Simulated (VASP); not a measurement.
# LiF (Griceite): excitons from the Bethe-Salpeter equation, part 3 of 3

Aim: the optical spectrum of LiF (Griceite) with the electron-hole interaction. The cell is of the rock-salt type, one of the forms listed for this formula. The start is a cell from a database of measured crystal structures.

VASP 6.6.1, plane waves and PAW; the level of theory is named at each step.

So far. Step 3 (Empty bands): WAVECAR now holds 40 bands for 8 electrons. Its independent-particle dielectric tensor has xx, yy, zz = 2.1, 2.1, 2.1 on this mesh, which isn't tested for convergence in mesh or bands and lacks local fields. Step 4 (G0W0): GW takes the gap from 9.047 to 13.277 eV. The value holds for 40 bands, ENCUTGW = 100 eV and this mesh, and isn't shown to be converged in them.

### 5. BSE, Tamm-Dancoff (continued)

Level of this step: BSE on G0W0 on PBE; plane waves and PAW (F_GW, Li_GW) (VASP).

Some of the lowest 40 states alone, with states under 2.5 meV apart joined, scaled to the strongest line shown. Lines of the exciton spectrum (strongest = 100):

```csv
position (eV),lines merged,oscillator strength
10.687,3,100
12.012,3,66
12.674,3,0.0
12.687,2,0.0
12.803,3,0.0
12.832,2,0.0
12.895,3,0.0
13.370,3,11
13.393,3,0.0
13.405,2,0.0
14.000,3,0.2
14.072,3,0.0
14.359,1,0.0
14.391,3,0.0
14.416,1,0.0
```

The lowest excitation lies at 10.687 eV, -2590 meV against the direct gap of these orbitals. No second mesh in this session tests these energies, peaks and heights.

### 6. Independent quasiparticles

This step: BSE on G0W0 on PBE, independent quasiparticles; plane waves and PAW (F_GW, Li_GW) (VASP 6.6.1).

With LADDER and LHARTREE off the pairs don't interact at all, so the lowest line must equal the direct gap.

INCAR reads:

```
SYSTEM = LiF
PREC = Accurate
ENCUT = 520
ISMEAR = 0
SIGMA = 0.01
LREAL = .FALSE.
GGA = PE
NBANDS = 40
ALGO = BSE
NBANDSO = 3
NBANDSV = 4
OMEGAMAX = 25
NEDOS = 1000
CSHIFT = 0.1
PRECFOCK = Fast
LWAVE = .FALSE.
LCHARG = .FALSE.
ENCUTGW = 100
ANTIRES = 0
LADDER = .FALSE.
LHARTREE = .FALSE.
```

POSCAR reads:

```
LiF
1.0
    0.0000000000      2.0140000000      2.0140000000
    2.0140000000      0.0000000000      2.0140000000
    2.0140000000      2.0140000000      0.0000000000
F Li
1 1
Direct
    0.5000000000      0.5000000000      0.5000000000
    0.0000000000      0.0000000000      0.0000000000
```

KPOINTS reads:

```
Automatic mesh
0
Gamma
4 4 4
0 0 0
```

PAW data sets: F_GW and Li_GW (PBE family, release 64).

Command:

```bash
mpirun -np 8 vasp_std
```

Output:

```text
[banner, memory and clock lines left out]
 LDA part: xc-table for (Slater+PW92), standard interpolation
 found WAVECAR, reading the header
 POSCAR, INCAR and KPOINTS ok, starting setup
 FFT: planning ... GRIDC
 FFT: planning ... GRID_SOFT
 FFT: planning ... GRID
 reading WAVECAR
 the WAVECAR file was read successfully
 initial charge from wavefunction
 available memory per node:     32.82 GB, setting MAXMEM to     33606

 Doing            0  frequencies on each core in blocks of            0
 parallelization over k-points
 Using distributed matrix
 Using distributed eigensolver
 allocating two-electron 4 orbital integral table    3    4    3    4
 BSE setting up matrix
 available memory per node:     32.81 GB, setting MAXMEM to     33600
 Calculate matrix elements of the BSE Hamiltonian:
 Workload is divided into blocks of two-electron 4 orbital integrals computed in
  parallel.
 Each block/integral has dimensions  of (   3,   4,   3,   4) orbitals
 Total number of blocks/integrals:                 2080
 Number of spins:                                     1
 Number of kpoints:                                  64
 Spin channel:                                        1
  Number of blocks of unoccupied bands:               1
  Number of blocks of occupied bands:                 1
 Number of rows/columns of blocks:                   64

                                                        Time (sec)
               Integrals                 Ranks       Real         CPU
  [         1 -        512/      2080]     8         0.02        0.00
  [       513 -       1024/      2080]     8         0.04        0.00
  [      1025 -       1536/      2080]     8         0.05        0.00
  [      1537 -       2048/      2080]     8         0.07        0.00
  [      2049 -       2080/      2080]     8         0.08        0.00

[... 7 parts as in an earlier step ...]
```

Run time: 1 s. Hardware: 8 MPI ranks of AMD EPYC 9R45, shared host; peak memory 0.76 GiB.

OUTCAR, selected parts (step 6):

```text
   NELECT =       8.0000    total number of electrons

 E-fermi :   0.8665

[... 8 parts as in an earlier step ...]

[... 2 further parts left out ...]
```

This step gave:

- lowest excitation: 13.28 eV

The imaginary dielectric function, xx has structure finer than the step of the table below, so its rows give means over 0.5 eV, whole bins alone (the curve runs from 0 to 25 eV). Peaks (eV: height): 14.89: 6.31, 15.39: 3.89, 17.04: 5.40, 18.42: 5.65, 21.47: 3.78, 23.47: 3.15, 24.67: 2.91.

From 3 filled and 4 empty bands alone, without any pair above OMEGAMAX = 25 eV, so strength is missing wherever others contribute; lines are broadened by CSHIFT, which also makes the tail under the first line. Imaginary dielectric function, xx against photon energy; means over each step:

```csv
photon energy (eV),"imaginary dielectric function, xx"
1.5,5.1e-4
2.0,6.8e-4
2.5,8.6e-4
3.0,0.00106
3.5,0.00126
4.0,0.00150
4.5,0.00173
5.0,0.00200
5.5,0.00230
6.0,0.00263
6.5,0.00298
7.0,0.00344
7.5,0.00393
8.0,0.00453
8.5,0.00525
9.0,0.00612
9.5,0.00719
10.0,0.00862
10.5,0.0105
11.0,0.0133
11.5,0.0175
12.0,0.0253
12.5,0.0463
13.0,0.326
13.5,0.457
14.0,0.144
14.5,0.631
15.0,3.17
15.5,2.02
16.0,0.312
16.5,0.988
17.0,2.85
17.5,0.566
18.0,0.780
18.5,2.77
19.0,1.11
19.5,0.246
20.0,0.138
20.5,0.417
21.0,0.742
21.5,2.38
22.0,1.70
22.5,1.22
23.0,1.57
23.5,2.02
24.0,1.95
24.5,2.01
```

The lowest excitation lies at 13.277 eV, +2590 meV against the Tamm-Dancoff singlet. No second mesh in this session tests these energies, peaks and heights.

### 7. Summary

This step: BSE on G0W0 on PBE; plane waves and PAW (VASP 6.6.1).

Derived from the runs above.

Cost is wall time times ranks on a shared host, for this step alone, without the steps before it. Excitations by level:

```csv
level,first excitation (eV),cost (core minutes)
"BSE, Tamm-Dancoff",10.69,0.19
independent quasiparticles,13.28,0.13
```

### 8. Results

```
BSE, Tamm-Dancoff          : lowest vertical excitation 10.687 eV; direct gap 13.277 eV
independent quasiparticles : lowest vertical excitation 13.277 eV; direct gap 13.277 eV
```

**Reading.** The Bethe-Salpeter equation puts the lowest vertical singlet excitation at 10.687 eV, 2.59 eV below the direct gap of 13.277 eV; the states within 10 meV of it carry 100 % of the strength of the strongest such group among the lowest 40 states. The spectra were run on one mesh, so the distance from the gap isn't shown to be converged; coarse meshes tend to overstate it. Bands, response cutoff and mesh of the GW step weren't tested in this session. Only the bands set by NBANDSO and NBANDSV form pairs, and any pair above OMEGAMAX = 25 eV is dropped, so the spectrum is that of this window; the window can cut degenerate bands. Not tabulated here, as repeats of values shown or as unfit to read for their mesh, reference level or band range: eps2 curves (empty bands); eps1 curves and static values (BSE, empty bands, independent quasiparticles); line lists of runs without attraction (independent quasiparticles).

[Lines on the potential files, build, host, timing and source positions are cut from VASP's logs without a mark.]

[Logs are printed without paths, hosts, clocks, repeated set-up lines and the standing remarks that a program may print on its own settings, such as how far it seeks lower states.]

[Hosts, paths, dates, database ids (printed as entryN), source tags and the programs' standing remarks are cut or masked in the printed files.]

[Pressures printed for these runs are not shown converged in the cutoff: they can be off by several GPa and have the wrong sign.]

[In band tables of VASP the shares of atoms and orbitals are scaled to a sum of 1 inside the atoms' spheres.]
